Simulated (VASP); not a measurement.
# EuIr2 (Fd-3m) in VASP: further runs

EuIr2 is run at these levels: PBEsol; tasks: single point.

Program: VASP 6.6.1. These are calculated values, not measurements. Logs are shortened: lines on timing, memory, paths and dates and some standing lists are left out, and cuts for length are marked.

### 1 The cell of the first run

The structure is cubic, space group Fd-3m (No. 227). Conventional cell: a = 7.316 Å, b = 7.316 Å, c = 7.316 Å, α = 90.00°, β = 90.00°, γ = 90.00°. Within 4.0 Å of Eu (site symmetry -43m) lie 12 Ir at 3.03 Å and 4 Eu at 3.17 Å. Ir (site symmetry -3m) has 6 Ir at 2.59 Å and 6 Eu at 3.03 Å within 3.4 Å.

### 2 Single point, PBEsol, collinear spin, ferromagnetic start

Contents of INCAR:

```
SYSTEM = EuIr2
PREC = Accurate
ENCUT = 520
EDIFF = 1E-6
ISMEAR = -1
SIGMA = 0.1
LREAL = .False.
LASPH = .True.
NELM = 150
ALGO = Normal
ISIF = 2
LWAVE = .False.
LCHARG = .False.
ISPIN = 2
MAGMOM = 7 7 0 0 0 0
LORBIT = 11
LMAXMIX = 6
GGA = PS
NBANDS = 48
```

Contents of KPOINTS:

```
regular mesh
0
Gamma
  5 5 5
  0 0 0
```

Contents of POSCAR:

```
EuIr2
1.0
    0.0000000000      3.6578350822      3.6578350822
    3.6578350822      0.0000000000      3.6578350822
    3.6578350822      3.6578350822      0.0000000000
Eu Ir
2 4
Direct
    0.7500000000      0.7500000000      0.7500000000
    0.5000000000      0.5000000000      0.5000000000
    0.1250000000      0.6250000000      0.1250000000
    0.1250000000      0.1250000000      0.6250000000
    0.6250000000      0.1250000000      0.1250000000
    0.1250000000      0.1250000000      0.1250000000
```

Potentials or basis: VASP PAW PBE potentials, release 64 (Eu, Ir).

The run is started by

```sh
cat potpaw_PBE.64/Eu/POTCAR potpaw_PBE.64/Ir/POTCAR > POTCAR
mpirun -np 1 vasp_std > vasp.out
```

OUTCAR:

```text
SYSTEM = EuIr2
   PREC = Accurate
   ENCUT = 520
   EDIFF = 1E-6
   ISMEAR = -1
   LREAL = .False.
   LASPH = .True.
   NELM = 150
   ISIF = 2
   ISPIN = 2
   LORBIT = 11
   GGA = PS

 ion  position               nearest neighbor table
   1  0.750  0.750  0.750-   4 3.03   3 3.03   5 3.03   6 3.03   6 3.03   6 3.03   4 3.03   5 3.03
                             5 3.03   3 3.03   4 3.03   3 3.03   2 3.17   2 3.17   2 3.17   2 3.17
   2  0.500  0.500  0.500-   4 3.03   6 3.03   6 3.03   3 3.03   6 3.03   5 3.03   3 3.03   5 3.03
                             3 3.03   4 3.03   5 3.03   4 3.03   1 3.17   1 3.17   1 3.17   1 3.17
   3  0.125  0.625  0.125-   6 2.59   4 2.59   4 2.59   5 2.59   6 2.59   5 2.59   1 3.03   2 3.03
                             2 3.03   1 3.03   2 3.03   1 3.03
   4  0.125  0.125  0.625-   6 2.59   3 2.59   5 2.59   6 2.59   3 2.59   5 2.59   1 3.03   2 3.03
                             2 3.03   1 3.03   2 3.03   1 3.03
   5  0.625  0.125  0.125-   6 2.59   4 2.59   3 2.59   3 2.59   4 2.59   6 2.59   1 3.03   2 3.03
                             1 3.03   2 3.03   1 3.03   2 3.03
   6  0.125  0.125  0.125-   3 2.59   4 2.59   5 2.59   4 2.59   3 2.59   5 2.59   2 3.03   1 3.03
                             2 3.03   1 3.03   2 3.03   1 3.03

  LATTYP: Found a face centered cubic cell.
 ALAT       =     7.3156701644

  Lattice vectors:

 A1 = (   0.0000000000,   3.6578350822,   3.6578350822)
 A2 = (   3.6578350822,   0.0000000000,   3.6578350822)
 A3 = (   3.6578350822,   3.6578350822,   0.0000000000)

Analysis of symmetry for initial positions (statically):
=====================================================================
 Subroutine PRICEL returns:
 Original cell was already a primitive cell.

 Routine SETGRP: Setting up the symmetry group for a
 face centered cubic supercell.

 Subroutine GETGRP returns: Found 48 space group operations
 (whereof 24 operations were pure point group operations)
 out of a pool of 48 trial point group operations.

The static configuration has the point symmetry T_d .
 The point group associated with its full space group is O_h .

Analysis of symmetry for dynamics (positions and initial velocities):
=====================================================================
 Subroutine PRICEL returns:
 Original cell was already a primitive cell.

 Routine SETGRP: Setting up the symmetry group for a
 face centered cubic supercell.

 Subroutine GETGRP returns: Found 48 space group operations
 (whereof 24 operations were pure point group operations)
 out of a pool of 48 trial point group operations.

The dynamic configuration has the point symmetry T_d .
 The point group associated with its full space group is O_h .

Analysis of structural, dynamic, and magnetic symmetry:
=====================================================================
 Subroutine PRICEL returns:
 Original cell was already a primitive cell.

 Routine SETGRP: Setting up the symmetry group for a
 face centered cubic supercell.

 Subroutine GETGRP returns: Found 48 space group operations
 (whereof 24 operations were pure point group operations)
 out of a pool of 48 trial point group operations.

The overall configuration has the point symmetry T_d .
 The point group associated with its full space group is O_h .

 Subroutine INISYM returns: Found 48 space group operations
 (whereof 24 operations are pure point group operations),
 and found     1 'primitive' translations

----------------------------------------------------------------------------------------

                                     Primitive cell

  volume of cell :      97.8819

  direct lattice vectors                    reciprocal lattice vectors
     0.000000000  3.657835082  3.657835082    -0.136692877  0.136692877  0.136692877
     3.657835082  0.000000000  3.657835082     0.136692877 -0.136692877  0.136692877
     3.657835082  3.657835082  0.000000000     0.136692877  0.136692877 -0.136692877

  length of vectors
     5.172959982  5.172959982  5.172959982     0.236759008  0.236759008  0.236759008

  position of ions in fractional coordinates (direct lattice)
     0.750000000  0.750000000  0.750000000
     0.500000000  0.500000000  0.500000000
     0.125000000  0.625000000  0.125000000
     0.125000000  0.125000000  0.625000000
     0.625000000  0.125000000  0.125000000
[... 50 lines left out ...]
   number of dos      NEDOS =    301   number of ions     NIONS =      6
   total plane-waves  NPLWV =  64000
   dimension x,y,z NGX =    40 NGY =   40 NGZ =   40
   dimension x,y,z NGXF=    80 NGYF=   80 NGZF=   80
   ions per type =               2   4
   NGX,Y,Z   is equivalent  to a cutoff of  12.85, 12.85, 12.85 a.u.
   NGXF,Y,Z  is equivalent  to a cutoff of  25.71, 25.71, 25.71 a.u.
 SYSTEM =  EuIr2
   PREC   = accura    normal or accurate (medium, high low for compatibility)
   ISTART =      0    job   : 0-new  1-cont  2-samecut
   ICHARG =      2    charge: 1-file 2-atom 10-const
   ISPIN  =      2    spin polarized calculation?
   LNONCOLLINEAR =      F non collinear calculations
   LSORBIT =      F    spin-orbit coupling
   LASPH  =      T    aspherical Exc in radial PAW
   ENCUT  =  520.0 eV  38.22 Ry    6.18 a.u.   9.62  9.62  9.62*2*pi/ulx,y,z
   NELM   =    150;   NELMIN=  2; NELMDL= -5     # of ELM steps
   EDIFF  = 0.1E-05   stopping-criterion for ELM
   LREAL  =      F    real-space projection
   EDIFFG = 0.1E-04   stopping-criterion for IOM
   NSW    =      0    number of steps for IOM
   IBRION =     -1    ionic relax: 0-MD 1-quasi-New 2-CG
   NFREE  =      0    steps in history (QN), initial steepest desc. (CG)
   ISIF   =      2    stress and relaxation
   ISYM   =      2    0-nonsym 1-usesym 2-fastsym
   POTIM  = 0.5000    time-step for ionic-motion
   TEBEG  =    0.0;   TEEND  =   0.0 temperature during run
   PSTRESS=    0.0 pullay stress
   NELECT =      70.0000    total number of electrons
   NUPDOWN=      -1.0000    fix difference up-down
   EMIN   =  10.00;   EMAX   =-10.00  energy-range for DOS
   EFERMI =   0.00;   METHOD = LEGACY
   ISMEAR =    -1;   SIGMA  =   0.10  broadening in eV -4-tet -1-fermi 0-gaus
   EFERMI_NEDOS =   21; number of points for ismear=-14 and -15
   IALGO  =     38    algorithm
   IMIX   =      4    mixing-type and parameters
     AMIX     =   0.40;   BMIX     =  1.00
     AMIX_MAG =   1.60;   BMIX_MAG =  1.00
  volume/ion in A,a.u.               =      16.31       110.09
  Fermi-wavevector in a.u.,A,eV,Ry     =   1.463997  2.766552 29.161176  2.143286
  Thomas-Fermi vector in A             =   2.580025
   LORBIT       =     11    0 simple, 1 ext, 2 COOP (PROOUT), +10 PAW based schemes
   GGA     = PS    functional components
   LHFCALC =     F    Hartree Fock is set to
   AEXX    =    0.0000 exact exchange contribution
   IVDW    =     0    specifies the selected vdW correction
   LEPSILON=     F    determine dielectric tensor
   LRPA    =     F    only Hartree local field effects (RPA)
 spin polarized calculation
  energy-cutoff  :      520.00
  volume of cell :       97.88
 maximum number of plane-waves:      2685
   NGX = 19   NGY = 19   NGZ = 19

 number of electron      69.9999994 magnetization      12.5152276

 Free energy of the ion-electron system (eV)
  ---------------------------------------------------
  ext. energy  EPLUGINS =         0.00000000
  ---------------------------------------------------
  free energy    TOTEN  =       -65.54732682 eV

  energy without entropy =      -65.22236420  energy(sigma->0) =      -65.38484551

 E-fermi :   7.7406     XC(G=0): -13.3568

 val. band max:        7.7298930328   @ k =  -0.4000   0.4000   0.0000
 cond. band min:       7.7516366669   @ k =   0.0000   0.0000   0.0000
 fundamental gap:      0.0217436341
 Fermi energy:         7.7406421534

 spin component 1

 k-point     1 :       0.0000    0.0000    0.0000
  band No.  band energies     occupation
      1     -33.2979      1.00000
      2     -33.0223      1.00000
      3     -12.4039      1.00000
      4     -12.4039      1.00000
      5     -12.4039      1.00000
      6     -11.6315      1.00000
[... 489 lines left out ...]
     46       9.6382      0.00000
     47      10.5878      0.00000
 Fermi energy:         7.7406421534

 spin component 2

 k-point     1 :       0.0000    0.0000    0.0000
  band No.  band energies     occupation
      1     -30.4211      1.00000
      2     -30.0907      1.00000
      3     -10.4042      1.00000
      4     -10.4042      1.00000
      5     -10.4042      1.00000
      6      -9.5147      1.00000
[... 489 lines left out ...]
     46      12.0115      0.00000
     47      12.1790      0.00000
 [bands above 47 left out]

------------------------ aborting loop because EDIFF is reached ----------------------------------------

  FORCE on cell =-STRESS in cart. coord.  units (eV):
  Direction    XX          YY          ZZ          XY          YZ          ZX
  --------------------------------------------------------------------------------------
  -------------------------------------------------------------------------------------
  Total       14.3749192     14.3749192     14.3749192      0.0000000      0.0000000      0.0000000
  in kB      235.2955088    235.2955088    235.2955088      0.0000000      0.0000000      0.0000000
  external PRESSURE =     235.2955088 kB  Pullay stress =       0.0000000 kB

 VOLUME and BASIS-vectors are now :
 -----------------------------------------------------------------------------
  energy-cutoff  :      520.00
  volume of cell :       97.88
      direct lattice vectors                 reciprocal lattice vectors
     0.000000000  3.657835082  3.657835082    -0.136692877  0.136692877  0.136692877
     3.657835082  0.000000000  3.657835082     0.136692877 -0.136692877  0.136692877
     3.657835082  3.657835082  0.000000000     0.136692877  0.136692877 -0.136692877

 POSITION                                       TOTAL-FORCE (eV/Angst)
 -----------------------------------------------------------------------------------
      5.48675      5.48675      5.48675        -0.000000     -0.000000     -0.000000
      3.65784      3.65784      3.65784         0.000000      0.000000      0.000000
      2.74338      0.91446      2.74338         0.000000      0.000000     -0.000000
      2.74338      2.74338      0.91446         0.000000      0.000000     -0.000000
      0.91446      2.74338      2.74338         0.000000      0.000000     -0.000000
      0.91446      0.91446      0.91446         0.000000      0.000000     -0.000000
 -----------------------------------------------------------------------------------
    total drift:                               -0.000000     -0.000000      0.000000

  FREE ENERGIE OF THE ION-ELECTRON SYSTEM (eV)
  ---------------------------------------------------
  free  energy   TOTEN  =       -65.5473268192 eV

  energy  without entropy=      -65.2223642005  energy(sigma->0) =      -65.38484551

 total charge

# of ion       s       p       d       f       tot
--------------------------------------------------
    1        2.069   5.722   0.672   6.405  14.869
    2        2.069   5.722   0.672   6.405  14.869
    3        0.799   0.684   7.155   0.000   8.637
    4        0.799   0.684   7.155   0.000   8.637
    5        0.799   0.684   7.155   0.000   8.637
    6        0.799   0.684   7.155   0.000   8.637
--------------------------------------------------
tot          7.334  14.177  29.963  12.811  64.285

 magnetization (x)

# of ion       s       p       d       f       tot
--------------------------------------------------
    1        0.002  -0.074   0.130   6.289   6.347
    2        0.002  -0.074   0.130   6.289   6.347
    3       -0.009   0.020  -0.210   0.000  -0.199
    4       -0.009   0.020  -0.210   0.000  -0.199
    5       -0.009   0.020  -0.210   0.000  -0.199
    6       -0.009   0.020  -0.210   0.000  -0.199
--------------------------------------------------
tot         -0.033  -0.067  -0.581  12.578  11.897
```

Wall time 15 min (1 thread of Oxide Virtual Turin-like, shared host); peak memory 0.3 GiB.

What came out:

| Quantity | Value |
| --- | --- |
| Free energy | -65.5473 eV |
| Pressure | 23.5 GPa |
| Net moment | 12.52 μB per cell |
| Site moments | Eu +6.35; Ir -0.20 μB |
| Valence electrons inside the program's atomic spheres | Eu 14.87; Ir 8.64 |

Levels at points of the mesh, in eV from the Fermi level:
Spin up:
| k point | band 38 | band 39 | band 40 | band 41 | band 42 | band 43 | band 44 | band 45 |
| --- | --- | --- | --- | --- | --- | --- | --- | --- |
| (0.00, 0.00, 0.00) | -0.23 | -0.23 | 0.01 | 0.01 | 0.01 | 0.65 | 0.65 | 0.65 |
Spin down:
```csv
k point,band 27,band 28,band 29,band 30,band 31,band 32
"(0.00, 0.00, 0.00)",-0.24,-0.24,1.12,1.12,1.12,1.23
```

Caveat: the cell stands under pressure; the PAW data sets were made with another functional, which shifts forces and pressure a little; spin-orbit coupling is left out, which moves the levels of the heavy elements; semilocal functionals describe open f shells poorly, which spoils levels, moments and volumes.

[end of part 1 of 2]
